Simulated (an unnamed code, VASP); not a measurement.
# NiSe (Sederholmite) in two plane-wave programs, part 3 of 3

One calculation is typed for both programs; each brings its own data sets and cutoff. How far apart do they land?

VASP 6.6.1 and the unnamed code.

So far. Step 4 (Side by side): The walks stopped with 0.00 GPa left in the unnamed code and 0.00 GPa in VASP; each walk ends within a tolerance, so the volume difference is uncertain by about these residues over the bulk modulus, most in soft cells.

## Step 5: unnamed code: relaxation of cell and atoms, PBE with D3(BJ)

Level of this step: the unnamed code beside VASP: Kohn-Sham DFT, plane waves, PBE with D3(BJ) (unnamed code).

The relaxed volume is the usual yardstick between codes: its relative difference is about their pressure difference at one cell divided by the bulk modulus. The cell compared in this pair holds 59.92 Å³, against 64.05 Å³ for the pair before.

The cell comes out of the VASP series on this material, whose earlier steps may have relaxed, scaled or displaced it; both programs get it as it stands.

Contents of input.yaml:

```yaml
crystal:
  lattice:
    - [3.6528492172, 0.0, 0.0]
    - [-1.8264246086, 3.1634602183, 0.0]
    - [0.0, 0.0, 5.1854298215]
  atoms:
    - { symbol: Se, position: [0.6666666667, 0.3333333333, 0.75] }
    - { symbol: Se, position: [0.3333333333, 0.6666666667, 0.25] }
    - { symbol: Ni, position: [0.0, 0.0, 0.5], spin: 1.0 }
    - { symbol: Ni, position: [0.0, 0.0, 0.0], spin: -1.0 }
hamiltonian:
  xc: pbe
  pseudopotentials: { kind: paw }
  dispersion: d3bj
magnetization:
  spin_polarized: true
kpoints:
  mp_grid: { grid: [12, 12, 6] }
scf:
  occupations: { method: gaussian, width: 0.05 }
relax:
  f_tol: 0.01
  max_steps: 60
  cell: { stress_tol: 0.05 }
output:
  forces: true
  stress: true
```

Command:

```console
dft run input.yaml --threads 4 --pin off --max-ram 9216MiB --backend cpu --events-out ev --progress --plain --runs-dir out
```

Numbers of over 12 decimals in the logs are rounded to 6 here.

The program printed:

```text
[...]
Crystal: 4 atoms, lattice volume = 59.921 Å³
Basis set: ecut = 420 eV, 1157 PW (Γ), exchange–correlation on 50×50×72 points (8 copies of the dense FFT grid, shifted against one another)
Bands: 42, of which v1, the nominal top of the filled ones, is band 34 counted from 1 (33 counted from 0)
Symmetry: 12 space group operations
[...]
cell:  # Å, volume = 59.8507 Å³
    - [3.653010, 0.0, -5.69993957838251e-19]
    - [-1.826505, 3.163600, 2.849969789191257e-19]
    - [-8.091392475569713e-19, 0, 5.178889]
  atoms:
    - { symbol: Se, position: [0.666667, 0.333333, 0.750000] }
    - { symbol: Se, position: [0.333333, 0.666667, 0.250000] }
    - { symbol: Ni, position: [0, 0, 0.5] }
    - { symbol: Ni, position: [0, 0, 0] }
[key lines of the parts left out:]
SCF converged after 9 iterations
Magnetization: -0.0000 μB (34.0000 up, 34.0000 down)
Free energy (F): -22620.333106 eV
Fermi energy:    14.815055 eV
P = ⅓ Tr σ = 0.0027 GPa (0.027 kbar)
```

Run time: 49 s. Hardware: 4 threads of Arm Neoverse V1, shared host; peak memory 0.68 GiB; 3.1 min of CPU time.

## Step 6: VASP: relaxation of cell and atoms, PBE with D3(BJ)

The same cell, functional, mesh and smearing now go to VASP, with its own data sets and cutoff.

Contents of INCAR:

```
SYSTEM = NiSe
PREC = Accurate
ENCUT = 450
EDIFF = 1E-06
NELM = 100
ISMEAR = 0
SIGMA = 0.05
LREAL = .FALSE.
ALGO = Normal
GGA = PE
IVDW = 12
NBANDS = 24
ISPIN = 2
MAGMOM = 0 0 1 -1
LASPH = .TRUE.
LMAXMIX = 4
LORBIT = 11
LWAVE = .FALSE.
LCHARG = .FALSE.
KPAR = 8
IBRION = 2
NSW = 50
ISIF = 3
EDIFFG = -0.006
```

Contents of POSCAR:

```
NiSe
1.0
    3.6528492172      0.0000000000      0.0000000000
   -1.8264246086      3.1634602183      0.0000000000
    0.0000000000      0.0000000000      5.1854298215
Se Ni
2 2
Direct
    0.6666666667      0.3333333333      0.7500000000
    0.3333333333      0.6666666667      0.2500000000
    0.0000000000      0.0000000000      0.5000000000
    0.0000000000      0.0000000000      0.0000000000
```

Contents of KPOINTS:

```
Automatic mesh
0
Gamma
12 12 6
0 0 0
```

PAW data sets: Se and Ni (PBE family, release 64).

Command:

```console
mpirun -np 8 vasp_std
```

The program printed:

```text
[banner, memory and clock lines left out]
running    8 mpi-ranks, on    1 nodes
[...]
[... a notice as in an earlier step ...]

 LDA part: xc-table for (Slater+PW92), standard interpolation
 POSCAR, INCAR and KPOINTS ok, starting setup
[...]
entering main loop
       N       E                     dE             d eps       ncg     rms          rms(c)
DAV:   1     0.193999589126E+03    0.19400E+03   -0.12813E+04  7352   0.134E+03
DAV:   2    -0.555912361760E+01   -0.19956E+03   -0.18671E+03  7584   0.291E+02
DAV:   3    -0.198619602628E+02   -0.14303E+02   -0.13697E+02  9376   0.888E+01
DAV:   4    -0.201720963566E+02   -0.31014E+00   -0.30978E+00  7968   0.132E+01
[...]
DAV:  17    -0.188830409857E+02   -0.41560E-06   -0.23308E-04 10400   0.406E-01    0.111E-02
DAV:  18    -0.188830542045E+02   -0.13219E-04   -0.54413E-05 10936   0.174E-01    0.254E-03
DAV:  19    -0.188830544469E+02   -0.24243E-06   -0.70776E-07  4216   0.122E-02
   1 F= -.20723716E+02 E0= -.20720836E+02  d E =-.207237E+02  mag=     0.0000
[...]
DAV:   3    -0.188815212071E+02    0.82639E-03   -0.17851E-03  8344   0.893E-01    0.412E-02
DAV:   4    -0.188815036559E+02    0.17551E-04   -0.12535E-04  8064   0.780E-02    0.149E-02
DAV:   5    -0.188815010746E+02    0.25813E-05   -0.50047E-06  9096   0.392E-02    0.521E-03
DAV:   6    -0.188815008186E+02    0.25605E-06   -0.17385E-06  4760   0.110E-02
   2 F= -.20723728E+02 E0= -.20720848E+02  d E =-.119024E-04  mag=     0.0000
 trial-energy change:   -0.000012  1 .order   -0.000017   -0.000040    0.000006
 step:   0.7449(harm=  0.8612)  dis= 0.00000  next Energy=   -20.723729 (dE=-0.128E-04)
[...]
N       E                     dE             d eps       ncg     rms          rms(c)
DAV:   1    -0.188819314911E+02   -0.43042E-03   -0.35610E-04  8104   0.252E-01    0.481E-02
DAV:   2    -0.188819585754E+02   -0.27084E-04   -0.31164E-04  8360   0.346E-01    0.602E-02
DAV:   3    -0.188819040101E+02    0.54565E-04   -0.11864E-04  8360   0.230E-01    0.106E-02
DAV:   4    -0.188819022798E+02    0.17303E-05   -0.79037E-06  8080   0.204E-02    0.364E-03
DAV:   5    -0.188819020669E+02    0.21283E-06   -0.22606E-07  3832   0.930E-03
   3 F= -.20723729E+02 E0= -.20720850E+02  d E =-.133835E-04  mag=     0.0000
[...]
reached required accuracy - stopping structural energy minimisation
```

Parts of OUTCAR (step 6):

```text
 Edisp (eV)   -1.84223

 Edisp (eV)   -1.84183

  Total       0.01658     0.01658    -0.01233     0.00000     0.00000     0.00000
  in kB       0.44352     0.44352    -0.32988     0.00000     0.00000     0.00000
  external pressure =        0.19 kB  Pullay stress =        0.00 kB

 POSITION                                       TOTAL-FORCE (eV/Angst)
 -----------------------------------------------------------------------------------
      1.82619      1.05435      3.88720        -0.000000      0.000000      0.000000
     -0.00000      2.10870      1.29573         0.000000     -0.000000      0.000000
      0.00000      0.00000      2.59147         0.000000     -0.000000      0.000000
      0.00000      0.00000      0.00000         0.000000     -0.000000      0.000000
 -----------------------------------------------------------------------------------
    total drift:                               -0.000000      0.000000      0.000000

  FREE ENERGIE OF THE ION-ELECTRON SYSTEM (eV)
  ---------------------------------------------------
  free  energy   TOTEN  =       -20.7237291425 eV

  energy  without entropy=      -20.7179698669  energy(sigma->0) =      -20.72084950

 magnetization (x)
# of ion       s       p       d       tot
------------------------------------------
    1        0.000   0.000   0.000   0.000
    2        0.000   0.000   0.000   0.000
    3       -0.000  -0.000   0.000   0.000
    4        0.000   0.000  -0.000  -0.000
--------------------------------------------------
tot          0.000   0.000   0.000   0.000

[... 2 parts as in an earlier step ...]

[... 2 further parts left out ...]
[key lines of the parts left out:]
E-fermi :   7.7837
```

The moments of the start collapse, so the state is non-magnetic; other starts or orders were not tried.

## Step 7: Side by side

The two programs side by side:

```
                                         quantity  unnamed  VASP  difference
                                      volume (Å³)   59.85  59.88     -0.04 %
edge a after relaxation, in the typed setting (Å)   3.653  3.652     +0.02 %
edge c after relaxation, in the typed setting (Å)   5.179  5.183     -0.08 %
```

The walks stopped with 0.00 GPa left in the unnamed code and 0.02 GPa in VASP; each walk ends within a tolerance, so the volume difference is uncertain by about these residues over the bulk modulus, most in soft cells.

## Step 8: What came out

| Item | Value |
| --- | --- |
| difference in moment on Ni3 (relaxation of cell and atoms, PBEsol, DFT+U) | -0.058 μB |
| difference in volume (relaxation of cell and atoms, PBEsol, DFT+U) | +2.4 % |
| difference in edge c after relaxation, in the typed setting (relaxation of cell and atoms, PBE with D3(BJ)) | -0.077 % |

**Reading.** The difference in edge c after relaxation, in the typed setting is -0.077 % (relaxation of cell and atoms, PBE with D3(BJ)), within the 1.2 % picked in this series as the mark of a large difference, as far as the stopping tolerances let one tell. Among the rows given in per cent, the largest difference of the relaxation of cell and atoms, PBEsol, DFT+U pair is in volume, +2.4 %. How closely two codes agree says nothing of how well the functional describes the real material.

[Lines on the potential files, build, host, timing and source positions are cut from VASP's logs without a mark.]

[Logs are printed without paths, hosts, clocks, repeated set-up lines and the standing remarks that a program may print on its own settings, such as how far it seeks lower states.]

[Hosts, paths, dates, database ids (printed as entryN), source tags and the programs' standing remarks are cut or masked in the printed files.]
